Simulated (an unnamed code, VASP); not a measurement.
# In2HgTe4 in two plane-wave programs, part 2 of 2

One calculation is typed for both programs; each brings its own data sets and cutoff. How far apart do they land?  The structure shown is frame 200 of VASP's trajectory.

VASP 6.6.1 and the unnamed code.

So far: Set-up; VASP: dynamics, PBEsol.

### Step 3. The unnamed code: single point, PBEsol

Level of this step: the unnamed code beside VASP: Kohn-Sham DFT, plane waves, PBEsol (unnamed code).

The unnamed code runs on its default PAW (the set named soft_2) files.

The same cell, functional, mesh and smearing now go to the unnamed code, which takes its cutoff from its data sets.

The input, input.yaml:

```yaml
crystal:
  lattice:
    - [0.0, 0.0, 12.37416]
    - [6.248142, -6.248142, 0.0]
    - [6.248142, 6.248142, -12.37416]
  atoms:
    - { symbol: Hg, position: [0.9968205771, 0.9871639225, 0.9846750658] }
    - { symbol: Hg, position: [0.9693841713, 0.0205012146, 0.4832560624] }
    - { symbol: Hg, position: [0.526551437, 0.4879245702, 0.0195888634] }
    - { symbol: Hg, position: [0.5033526925, 0.499249861, 0.5055736529] }
    - { symbol: Te, position: [0.3871487463, 0.2550319759, 0.0208433163] }
    - { symbol: Te, position: [0.3816022547, 0.2534703917, 0.5107566377] }
    - { symbol: Te, position: [0.8497939457, 0.7271357629, 0.0121249645] }
    - { symbol: Te, position: [0.8943263357, 0.7630287532, 0.545902766] }
    - { symbol: Te, position: [0.8865249733, 0.9948175794, 0.2629715362] }
    - { symbol: Te, position: [0.9035310797, 0.9895478528, 0.7485576512] }
    - { symbol: Te, position: [0.3996062364, 0.4505175299, 0.253017377] }
    - { symbol: Te, position: [0.4158058887, 0.4551543483, 0.773102788] }
    - { symbol: Te, position: [0.3328985811, 0.7472715089, 0.4651886113] }
    - { symbol: Te, position: [0.3528984613, 0.7338971329, 0.9943334354] }
    - { symbol: Te, position: [0.7689297478, 0.278676685, 0.4398338738] }
    - { symbol: Te, position: [0.8141044079, 0.2509252351, 0.9603747002] }
    - { symbol: Te, position: [0.3878003693, 0.9720540122, 0.2422143255] }
    - { symbol: Te, position: [0.3848069438, 0.0911140464, 0.7482993344] }
    - { symbol: Te, position: [0.9016652317, 0.5423225817, 0.2661979353] }
    - { symbol: Te, position: [0.9072914694, 0.5345540322, 0.7592462687] }
    - { symbol: In, position: [0.4850076432, 0.0176177814, 0.0006617967] }
    - { symbol: In, position: [0.5211475444, 0.0084786005, 0.5070125647] }
    - { symbol: In, position: [0.0160368616, 0.4602956367, 0.9993310811] }
    - { symbol: In, position: [0.0217496297, 0.487799253, 0.52509418] }
    - { symbol: In, position: [0.5384079592, 0.7059025707, 0.2741129283] }
    - { symbol: In, position: [0.4814962194, 0.7656465314, 0.7440408285] }
    - { symbol: In, position: [0.984875218, 0.2546879136, 0.2331808] }
    - { symbol: In, position: [0.9928248031, 0.2646706013, 0.7253368281] }
hamiltonian:
  xc: pbesol
  pseudopotentials: { kind: paw }
kpoints:
  mp_grid: { grid: [1, 1, 1] }
scf:
  occupations: { method: fermi_dirac, width: 0.0776 }
  n_extra_bands: 11
output:
  forces: true
  stress: true
  eigenvalues: true
```

Started as:

```sh
> dft run input.yaml --threads 8 --pin off --max-ram 18432MiB --backend cpu --events-out ev --progress --plain --runs-dir out
```

Numbers of over 12 decimals in the logs are rounded to 6 here.

What it wrote:

```text
scf.n_extra_bands = 11 over 220 filled bands (N_el = 440.0): the run solves 231 bands
Engine: dft, aarch64-unknown-linux-gnu
Pseudopotentials: kind: paw
Pseudopotential: Hg, paw, valence charge 20, recommended cutoff 420 eV (normal), Hg.paw
Pseudopotential: Te, paw, valence charge 16, recommended cutoff 420 eV (normal), Te.paw
Pseudopotential: In, paw, valence charge 13, recommended cutoff 420 eV (normal), In.paw
Functional definition: PBEsol
  exchange = pbesol_x
  correlation = pbesol_c
Crystal: 28 atoms, lattice volume = 966.157 Å³
Basis set: ecut = 420 eV, 18857 PW (Γ), exchange–correlation on 180×120×216 points (8 copies of the dense FFT grid, shifted against one another)
Bands: 231, of which v1, the nominal top of the filled ones, is band 220 counted from 1 (219 counted from 0)
Symmetry: 1 space group operations
Space group: P1 (ITA 1), of the structure as read, at distance tolerance 9.9e-5 Å
k-points: 1
Non-local potential: Hg, projectors of the file, l = 0: 3, l = 1: 2, l = 2: 2, l = 3: 1
Non-local potential: Te, projectors of the file, l = 0: 2, l = 1: 2, l = 2: 2, l = 3: 2
Non-local potential: In, projectors of the file, l = 0: 2, l = 1: 2, l = 2: 2, l = 3: 2
PAW form: soft (Blöchl's): semilocal exchange-correlation on the pseudo side does not see the compensation charge
PAW frozen core: Hg, regenerated for the run's functional, and the local potential with it (the file was generated under x = pbe(κ = 0.804, μ = 0.219515), c = pbe(β = 0.066725))
PAW frozen core: Te, regenerated for the run's functional, and the local potential with it (the file was generated under x = pbe(κ = 0.804, μ = 0.219515), c = pbe(β = 0.066725))
PAW frozen core: In, regenerated for the run's functional, and the local potential with it (the file was generated under x = pbe(κ = 0.804, μ = 0.219515), c = pbe(β = 0.066725))
PAW one-centre angular grid: Hg, 590 points (default); XC on 64 Gauss nodes
PAW one-centre angular grid: Te, 590 points (default); XC on 64 Gauss nodes
PAW one-centre angular grid: In, 590 points (default); XC on 64 Gauss nodes
Initial density: superposition of atomic densities (neutral atoms: chi_scale 0, normalization atom), corrected by the library's trained network
Initial wavefunctions: pseudopotential atomic-orbital guess
Functional: x = pbesol(κ = 0.804, μ = 0.123457), c = pbesol(β = 0.046)
SCF iter   1: F=—  HF=-209295.658091 eV  |F-HF|=—  |Δ(HF+E_count)|=         —  Δρ=5.82e-3  dr2=6.39e-1  ethr=1.77e-3  ⟨swp⟩=6.0  Hψ=919  notcnv=0
preconditioner: auto → LDOS  [metal: Δε(μ)=0.152 eV  Ē_g=9.302 eV  σ=0.078 eV  W_gap=0.45  n_scr=228 (ndim 8)  ℏωp=18.8 eV  f_vac=0.088  D(μ)=11.32/eV (n_scr^D=48)  β→1.0]
SCF iter   2: F=—  HF=-209295.590800 eV  |F-HF|=—  |Δ(HF+E_count)|=   6.73e-2  Δρ=3.93e-3  dr2=2.67e-1  ethr=1.45e-4  ⟨swp⟩=3.0  Hψ=511  notcnv=0
SCF iter   3: F=—  HF=-209295.525122 eV  |F-HF|=—  |Δ(HF+E_count)|=   6.57e-2  Δρ=1.42e-3  dr2=4.56e-2  ethr=6.07e-5  ⟨swp⟩=2.0  Hψ=446  notcnv=0
SCF iter   4: F=—  HF=-209295.516383 eV  |F-HF|=—  |Δ(HF+E_count)|=   8.74e-3  Δρ=4.68e-4  dr2=6.76e-3  ethr=1.04e-5  ⟨swp⟩=2.0  Hψ=436  notcnv=0
SCF iter   5: F=—  HF=-209295.515548 eV  |F-HF|=—  |Δ(HF+E_count)|=   8.34e-4  Δρ=2.25e-4  dr2=1.66e-3  ethr=1.54e-6  ⟨swp⟩=2.0  Hψ=356  notcnv=0
SCF iter   6: F=—  HF=-209295.515264 eV  |F-HF|=—  |Δ(HF+E_count)|=   2.84e-4  Δρ=9.04e-5  dr2=2.49e-4  ethr=3.78e-7  ⟨swp⟩=2.0  Hψ=427  notcnv=0
SCF iter   7: F=—  HF=-209295.515307 eV  |F-HF|=—  |Δ(HF+E_count)|=   4.25e-5  Δρ=3.80e-5  dr2=3.45e-5  ethr=5.65e-8  ⟨swp⟩=2.0  Hψ=438  notcnv=0
SCF iter   8: F=—  HF=-209295.515260 eV  |F-HF|=—  |Δ(HF+E_count)|=   4.71e-5  Δρ=1.48e-5  dr2=4.13e-6  ethr=7.85e-9  ⟨swp⟩=2.0  Hψ=440  notcnv=0
SCF iter   9: F=—  HF=-209295.515260 eV  |F-HF|=—  |Δ(HF+E_count)|=   4.37e-7  Δρ=6.04e-6  dr2=7.30e-7  ethr=9.39e-10  ⟨swp⟩=2.0  Hψ=424  notcnv=0
SCF iter  10: F=—  HF=-209295.515260 eV  |F-HF|=—  |Δ(HF+E_count)|=   1.14e-8  Δρ=2.72e-6  dr2=1.98e-7  ethr=1.66e-10  ⟨swp⟩=2.0  Hψ=424  notcnv=0
SCF iter  11: F=-209295.515260 eV  HF=-209295.515260 eV  |F-HF|=2.28e-8  |Δ(HF+E_count)|=   1.39e-8  Δρ=1.11e-6  dr2=3.12e-8  ethr=2.27e-11  ⟨swp⟩=5.0  Hψ=893  notcnv=0
SCF 1 converged in 11 iterations: F = -209295.515260 eV  dr2 = 3.12e-8
  greatest PAW one-centre occupation: 1.000 electrons in one spin orbital (limit 2), on the Hg atom at site 2 (counted from 0), in its partial waves of l = 0
SCF converged after 11 iterations
Free energy (F): -209295.515260 eV
Harris-Foulkes:  -209295.515260 eV  (|F-HF|=2.28e-8)
Internal energy: -209295.277444 eV  (E = F + TS)
E sigma→0 (E₀):  -209295.396352 eV
Entropy (-TS):   -0.237816 eV (-8.493 meV/atom)
Fermi energy:    7.769276 eV
--- Per-component energies (eV) ---
  E_band       = -6946.182198
  E_kinetic    = 7268.370374
  E_local      = -47626.384603  (includes V_loc(G=0)·N_el)
  E_nonlocal   = -1669.323826
  E_hartree    = 24437.809689
  E_xc         = -4554.955912
  E_vxc        = -3509.009366  (∫ρ·V_xc dr)
  E_paw        = -145233.888002  (= ΣΔE_a)
  E_vpaw       = -10285.454845  (= ΣTr[D̂ρ^β])
  E_aug_tail   = 0.000815  (compensation charges beyond the density's cutoff)
  E_ewald      = -41926.104848
  E_core_change = 9.198868  (= ΣΔE_core)
  E_smearing   = -0.237816  (= −TS)
  E_closure    = 0.000000  (closes the sum)
  Σ components = -209295.515260   (vs F -209295.515260, Δ=0.00e0)
--- Forces (eV/Å), atoms counted from 1 ---
  atom   1  Hg     0.16362420     0.41248046    -0.80459893
  atom   2  Hg     0.78950204     0.78714989    -0.66673786
  atom   3  Hg     0.28730244    -0.36779397     0.12172394
  atom   4  Hg     0.42642279    -0.12331269     0.68215786
  atom   5  Te     0.33093120    -0.75281916    -1.74208956
  atom   6  Te    -0.64263140     0.32277925    -0.57054269
  atom   7  Te    -0.01515503    -0.16205271     0.47883432
  atom   8  Te     0.15659675     0.22004509     0.73968608
  atom   9  Te    -0.88192294    -0.70691938     0.68494865
  atom  10  Te     0.16968579    -0.17781373     0.51042260
  atom  11  Te    -0.12540515     0.49385192    -0.41474134
  atom  12  Te     0.24856788    -0.75479405     0.33733567
  atom  13  Te     0.98746405    -0.14030535    -0.14746984
  atom  14  Te     0.26499119    -0.44418357     0.11079903
  atom  15  Te    -0.33721095    -0.09967038     0.39535373
  atom  16  Te    -0.37609651     0.44925588     0.26498579
  atom  17  Te     0.25355387     0.03917080    -0.02629904
  atom  18  Te    -1.05422863     1.03904831    -0.49908726
  atom  19  Te    -0.00263514     0.80826791     0.49730035
  atom  20  Te    -0.39410201    -0.03503229    -0.05702756
  atom  21  In    -1.56578145     0.94778263     1.49452633
  atom  22  In    -0.84801774    -0.11584423    -0.29730831
  atom  23  In     0.52637304    -0.63238024    -0.57620094
  atom  24  In     0.15633439    -0.41512875    -0.02240522
  atom  25  In     0.05511756    -0.67002332    -0.05348897
  atom  26  In    -0.22446029    -0.69403165     0.29713607
  atom  27  In     0.80611082     0.03040064    -0.23008870
  atom  28  In     0.84506459     0.74183837    -0.50718078
  max |Σ_I F_I| component: 5.66e-5 eV/Å
--- Stress (GPa, compression-positive) ---
        3.959760       0.620860      -0.156345
        0.620860       3.769286      -0.198393
       -0.156345      -0.198393       0.088155
  P = ⅓ Tr σ = 2.6057 GPa (26.057 kbar)
--- Band table (eV) ---
  k-point 0: bands = [... 216 lower, 7.0560, 7.2538, 7.5111, 7.7064, 7.8271, 8.0877, 8.2095, 8.2372, ... 7 higher]
```

The job ended after 7.7 s (8 threads of Arm Neoverse N1, shared host; peak memory 1.3 GiB).

The column dr2 measures how far the density is from self-consistency, as an energy; F and HF (Harris–Foulkes) agree once it is small.

The run ends at a pressure of 2.61 GPa, with forces up to 2.4 eV/Å.

### Step 4. Differences

Known differences besides the PAW data sets themselves: the data sets hold 440 valence electrons in the unnamed code (default PAW (the set named soft_2) files) and 168 in VASP; the cutoff is 420 eV in the unnamed code and 220 eV in VASP (PREC = Normal, projectors in real space); the unnamed code makes its cores anew for this functional, VASP keeps those of its PBE data sets; VASP leaves aspherical gradient terms in its spheres out (LASPH is not set), the unnamed code keeps them. Total energies have different zeros and are not compared.

Forces on 10 of the 28 atoms, picked by the larger force of the two programs (eV/Å; atoms numbered as in POSCAR):

| atom | unnamed code x, y, z | VASP x, y, z |
| --- | --- | --- |
| Hg1 | 0.164, 0.412, -0.805 | 0.186, 0.425, -0.831 |
| Hg2 | 0.790, 0.787, -0.667 | 0.826, 0.811, -0.682 |
| Te5 | 0.331, -0.753, -1.742 | 0.471, -0.801, -1.869 |
| Te9 | -0.882, -0.707, 0.685 | -0.931, -0.652, 0.697 |
| Te13 | 0.987, -0.140, -0.147 | 0.964, -0.162, -0.168 |
| Te18 | -1.054, 1.039, -0.499 | -1.045, 1.007, -0.471 |
| Te19 | -0.003, 0.808, 0.497 | 0.035, 0.775, 0.522 |
| In21 | -1.566, 0.948, 1.495 | -1.690, 1.031, 1.590 |
| In23 | 0.526, -0.632, -0.576 | 0.554, -0.657, -0.602 |
| In28 | 0.845, 0.742, -0.507 | 0.900, 0.798, -0.506 |

The forces differ by 52 meV/Å r.m.s., which is 8.6 % of the r.m.s. force of 0.61 eV/Å (both taken over all components).

### Step 5. Looking for the cause

The difference is large enough to ask for its cause, so further runs change the set-up of one program at a time, as the table lists.

| run | r.m.s. force difference (% of the r.m.s. force) |
| --- | --- |
| as above | 8.6 |
| cores kept as stored, as VASP does, whose cores stay as stored | 8.5 |
| unnamed code's larger PAW set (cutoff 1000 eV) | 8.5 |
| norm-conserving potentials (cutoff 1120 eV) | 7.6 |

Wall times of the further runs, in the table's order: the unnamed code 7.7 s, the unnamed code 30 s and the unnamed code 30 s, on 8 threads of Arm Neoverse N1, shared host.

### Step 6. Results

```yaml
r_m_s_force_difference_single_point_pbesol: 8.6 % of the r.m.s. force
```

**Reading.** The r.m.s. force difference is 8.6 % of the r.m.s. force (single point, PBEsol), beyond the 3 % picked in this series as the mark of a large difference. For single point, PBEsol: no further run halves the r.m.s. force difference; only the unnamed code's side was varied, and the unnamed code's runs with other potentials lie closer to each other than to VASP, which for this quantity points to VASP's side; this was not tested here. Differences of this kind measure data sets and numerical settings, not the functional's error against experiment.

[Lines on the potential files, build, host, timing and source positions are cut from VASP's logs without a mark.]

[Logs are printed without paths, hosts, clocks, repeated set-up lines and the standing remarks that a program may print on its own settings, such as how far it seeks lower states.]

[Hosts, paths, dates, database ids (printed as entryN), source tags and the programs' standing remarks are cut or masked in the printed files.]
